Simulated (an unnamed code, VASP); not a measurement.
# HfO2 in two plane-wave programs

Wanted: the spread between two codes on one cell, functional and k mesh.

Calculated with the unnamed code; plane waves, with VASP 6.6.1 beside it; single point at PBEsol.

## Step 1: The structure

Symmetry: Fm-3m, No. 225, cubic system. The conventional cell has a = 5.018 Å, b = 5.018 Å, c = 5.018 Å, α = 90.00°, β = 90.00°, γ = 90.00°. Hf has 8 O at 2.17 Å nearest. Nearest to O lie 4 Hf at 2.17 Å. Farther neighbours and most contacts between anions are not listed.

## Step 2: unnamed code: single point, PBEsol

The unnamed code runs on its default PAW (the set named soft_2) files.

With cell and atoms fixed, the geometry can't cause a difference; cores, projectors, grids and the points listed under the comparison can.

The input, input.yaml:

```yaml
crystal:
  lattice:
    - [0.0, 5.0184298532, 5.0184298532]
    - [5.0184298532, 0.0, 5.0184298532]
    - [5.0184298532, 5.0184298532, 0.0]
  atoms:
    - { symbol: Hf, position: [0.0, 0.0, 0.0] }
    - { symbol: Hf, position: [0.0, 0.0, 0.5] }
    - { symbol: Hf, position: [0.0, 0.5, 0.0] }
    - { symbol: Hf, position: [0.0, 0.5, 0.5] }
    - { symbol: Hf, position: [0.5, 0.0, 0.0] }
    - { symbol: Hf, position: [0.5, 0.0, 0.5] }
    - { symbol: Hf, position: [0.5, 0.5, 0.0] }
    - { symbol: Hf, position: [0.5, 0.5, 0.5] }
    - { symbol: O, position: [0.375, 0.375, 0.375] }
    - { symbol: O, position: [0.375, 0.375, 0.875] }
    - { symbol: O, position: [0.375, 0.875, 0.375] }
    - { symbol: O, position: [0.375, 0.875, 0.875] }
    - { symbol: O, position: [0.875, 0.375, 0.375] }
    - { symbol: O, position: [0.875, 0.375, 0.875] }
    - { symbol: O, position: [0.875, 0.875, 0.375] }
    - { symbol: O, position: [0.875, 0.875, 0.875] }
    - { symbol: O, position: [0.125, 0.125, 0.125] }
    - { symbol: O, position: [0.125, 0.125, 0.625] }
    - { symbol: O, position: [0.125, 0.625, 0.125] }
    - { symbol: O, position: [0.125, 0.625, 0.625] }
    - { symbol: O, position: [0.625, 0.125, 0.125] }
    - { symbol: O, position: [0.625, 0.125, 0.625] }
    - { symbol: O, position: [0.625, 0.625, 0.125] }
    - { symbol: O, position: [0.625, 0.625, 0.625] }
hamiltonian:
  xc: pbesol
  pseudopotentials: { kind: paw }
kpoints:
  mp_grid: { grid: [2, 2, 2] }
scf:
  occupations: { method: gaussian, width: 0.05 }
  n_extra_bands: 10
output:
  forces: true
  stress: true
  eigenvalues: true
```

The run is started by

```console
$ dft run input.yaml --threads 8 --pin off --max-ram 18432MiB --backend cpu --events-out ev --progress --plain --runs-dir out
```

Numbers of over 12 decimals in the logs are rounded to 6 here.

The log of the run:

```text
scf.n_extra_bands = 10 over 152 filled bands (N_el = 304.0): the run solves 162 bands
Engine: dft, aarch64-unknown-linux-gnu
Pseudopotentials: kind: paw
Pseudopotential: Hf, paw, valence charge 26, recommended cutoff 420 eV (normal), Hf.paw
Pseudopotential: O, paw, valence charge 6, recommended cutoff 420 eV (normal), O.paw
Functional definition: PBEsol
  exchange = pbesol_x
  correlation = pbesol_c
Crystal: 24 atoms, lattice volume = 252.775 Å³
Basis set: ecut = 420 eV, 4957 PW (Γ), exchange–correlation on 96×96×96 points (8 copies of the dense FFT grid, shifted against one another)
Bands: 162, of which v1, the nominal top of the filled ones, is band 152 counted from 1 (151 counted from 0)
Symmetry: 384 space group operations
Space group: Fm-3m (ITA 225), of the structure as read, at distance tolerance 6.3e-5 Å
k-points: 3 of 8
Non-local potential: Hf, projectors of the file, l = 0: 3, l = 1: 2, l = 2: 2, l = 3: 3
Non-local potential: O, projectors of the file, l = 0: 2, l = 1: 2, l = 2: 1
PAW form: soft (Blöchl's): semilocal exchange-correlation on the pseudo side does not see the compensation charge
PAW frozen core: Hf, regenerated for the run's functional, and the local potential with it (the file was generated under x = pbe(κ = 0.804, μ = 0.219515), c = pbe(β = 0.066725))
PAW frozen core: O, regenerated for the run's functional, and the local potential with it (the file was generated under x = pbe(κ = 0.804, μ = 0.219515), c = pbe(β = 0.066725))
PAW one-centre angular grid: Hf, 590 points (default); XC on 64 Gauss nodes
PAW one-centre angular grid: O, 110 points (default); XC on 64 Gauss nodes
Initial density: superposition of atomic densities (neutral atoms: chi_scale 0, normalization atom), corrected by the library's trained network
Initial wavefunctions: pseudopotential atomic-orbital guess
Functional: x = pbesol(κ = 0.804, μ = 0.123457), c = pbesol(β = 0.046)
SCF iter   1: F=—  HF=-133800.685514 eV  |F-HF|=—  |Δ(HF+E_count)|=         —  Δρ=1.72e-2  dr2=5.81e-1  ethr=1.77e-3  ⟨swp⟩=5.0  Hψ=1651  notcnv=0
preconditioner: auto → Resta (q_TF=auto, 2.814 Å⁻¹)  ε∞=6.8  [insulator: Δε(μ)=3.528 eV  Ē_g=16.437 eV  σ=0.050 eV  W_gap=1.00  n_scr=112 (ndim 8)  ℏωp=39.6 eV  f_vac=0.061  D(μ)=0.00/eV (n_scr^D=0)  ε∞_Penn≈6.8]
SCF iter   2: F=—  HF=-133800.534100 eV  |F-HF|=—  |Δ(HF+E_count)|=   1.51e-1  Δρ=2.48e-3  dr2=5.94e-3  ethr=1.91e-4  ⟨swp⟩=2.3  Hψ=971  notcnv=0  defer=7
SCF iter   3: F=—  HF=-133800.535226 eV  |F-HF|=—  |Δ(HF+E_count)|=   1.13e-3  Δρ=1.39e-3  dr2=2.00e-3  ethr=1.95e-6  ⟨swp⟩=2.0  Hψ=707  notcnv=0  defer=7
SCF iter   4: F=—  HF=-133800.536144 eV  |F-HF|=—  |Δ(HF+E_count)|=   9.17e-4  Δρ=4.77e-4  dr2=3.63e-4  ethr=6.59e-7  ⟨swp⟩=2.3  Hψ=855  notcnv=0  defer=7
SCF iter   5: F=—  HF=-133800.535860 eV  |F-HF|=—  |Δ(HF+E_count)|=   2.83e-4  Δρ=8.59e-5  dr2=1.47e-5  ethr=1.19e-7  ⟨swp⟩=2.0  Hψ=923  notcnv=0  defer=7
SCF iter   6: F=—  HF=-133800.535240 eV  |F-HF|=—  |Δ(HF+E_count)|=   6.20e-4  Δρ=2.42e-5  dr2=1.62e-6  ethr=4.84e-9  ⟨swp⟩=2.0  Hψ=930  notcnv=0  defer=7
SCF iter   7: F=—  HF=-133800.535240 eV  |F-HF|=—  |Δ(HF+E_count)|=   1.00e-7  Δρ=8.61e-6  dr2=1.72e-7  ethr=5.31e-10  ⟨swp⟩=2.3  Hψ=907  notcnv=0  defer=7
SCF iter   8: F=-133800.535240 eV  HF=-133800.535240 eV  |F-HF|=6.23e-9  |Δ(HF+E_count)|=   8.29e-8  Δρ=2.25e-6  dr2=1.65e-8  ethr=3.29e-11  ⟨swp⟩=8.7  Hψ=2046  notcnv=0
SCF 1 converged in 8 iterations: F = -133800.535240 eV  dr2 = 1.65e-8
  greatest PAW one-centre occupation: 0.999 electrons in one spin orbital (limit 2), on the Hf atom at site 7 (counted from 0), in its partial waves of l = 3
SCF converged after 8 iterations
Free energy (F): -133800.535240 eV
Harris-Foulkes:  -133800.535240 eV  (|F-HF|=6.23e-9)
Internal energy: -133800.535240 eV  (E = F + TS)
E sigma→0 (E₀):  -133800.535240 eV
Fermi energy:    18.404245 eV
--- Per-component energies (eV) ---
  E_band       = 595.651173
  E_kinetic    = 6186.725936
  E_local      = -45204.714678  (includes V_loc(G=0)·N_el)
  E_nonlocal   = -9124.824505
  E_hartree    = 20781.406341
  E_xc         = -3553.258623
  E_vxc        = -3632.768953  (∫ρ·V_xc dr)
  E_paw        = -56891.052051  (= ΣΔE_a)
  E_vpaw       = 10808.366155  (= ΣTr[D̂ρ^β])
  E_aug_tail   = 0.039323  (compensation charges beyond the density's cutoff)
  E_ewald      = -46005.430323
  E_core_change = 10.573339  (= ΣΔE_core)
  E_smearing   = -0.000000  (= −TS)
  E_closure    = -0.000000  (closes the sum)
  Σ components = -133800.535240   (vs F -133800.535240, Δ=0.00e0)
--- Forces (eV/Å), atoms counted from 1 ---
  atom   1  Hf     0.00000000     0.00000000     0.00000000
  atom   2  Hf     0.00000000     0.00000000    -0.00000000
  atom   3  Hf     0.00000000     0.00000000    -0.00000000
  atom   4  Hf     0.00000000     0.00000000     0.00000000
  atom   5  Hf     0.00000000    -0.00000000    -0.00000000
  atom   6  Hf     0.00000000     0.00000000    -0.00000000
  atom   7  Hf     0.00000000     0.00000000    -0.00000000
  atom   8  Hf     0.00000000    -0.00000000     0.00000000
  atom   9  O     -0.00000000     0.00000000    -0.00000000
  atom  10  O     -0.00000000     0.00000000     0.00000000
  atom  11  O     -0.00000000     0.00000000     0.00000000
  atom  12  O     -0.00000000     0.00000000    -0.00000000
  atom  13  O     -0.00000000     0.00000000     0.00000000
  atom  14  O     -0.00000000    -0.00000000     0.00000000
  atom  15  O     -0.00000000     0.00000000    -0.00000000
  atom  16  O     -0.00000000     0.00000000    -0.00000000
  atom  17  O     -0.00000000     0.00000000     0.00000000
  atom  18  O     -0.00000000     0.00000000    -0.00000000
  atom  19  O     -0.00000000     0.00000000    -0.00000000
  atom  20  O     -0.00000000     0.00000000     0.00000000
  atom  21  O     -0.00000000     0.00000000     0.00000000
  atom  22  O     -0.00000000     0.00000000     0.00000000
  atom  23  O     -0.00000000    -0.00000000     0.00000000
  atom  24  O     -0.00000000     0.00000000     0.00000000
  max |Σ_I F_I| component: 4.59e-17 eV/Å
--- Stress (GPa, compression-positive) ---
        4.135809      -0.000000       0.000000
       -0.000000       4.135809       0.000000
       -0.000000       0.000000       4.135809
  P = ⅓ Tr σ = 4.1358 GPa (41.358 kbar)
--- Band table (eV) ---
  k-point 0: bands = [... 148 lower, 15.9014, 16.5430, 16.5430, 16.5430, 20.2655, 20.2655, 20.2655, 20.3783, ... 6 higher]
  k-point 1: bands = [... 148 lower, 15.2933, 15.2933, 15.2933, 15.2933, 21.0319, 21.0319, 21.0319, 21.0319, ... 6 higher]
  k-point 2: bands = [... 148 lower, 15.8149, 15.8149, 16.3232, 16.3232, 20.8394, 20.8394, 20.8394, 20.8394, ... 6 higher]
```

Run time: 2.6 s. Hardware: 8 threads of Arm Neoverse N1, shared host; peak memory 0.85 GiB.

In the SCF lines HF is the Harris–Foulkes energy and dr2 the Hartree energy of the density residual, in eV; the loop may stop once dr2 is under the threshold and the program's other checks hold. Hψ counts applications of the Hamiltonian.

The run ends at a pressure of 4.14 GPa.

[end of part 1 of 2]

[Lines on the potential files, build, host, timing and source positions are cut from VASP's logs without a mark.]

[Logs are printed without paths, hosts, clocks, repeated set-up lines and the standing remarks that a program may print on its own settings, such as how far it seeks lower states.]

[Hosts, paths, dates, database ids (printed as entryN), source tags and the programs' standing remarks are cut or masked in the printed files.]
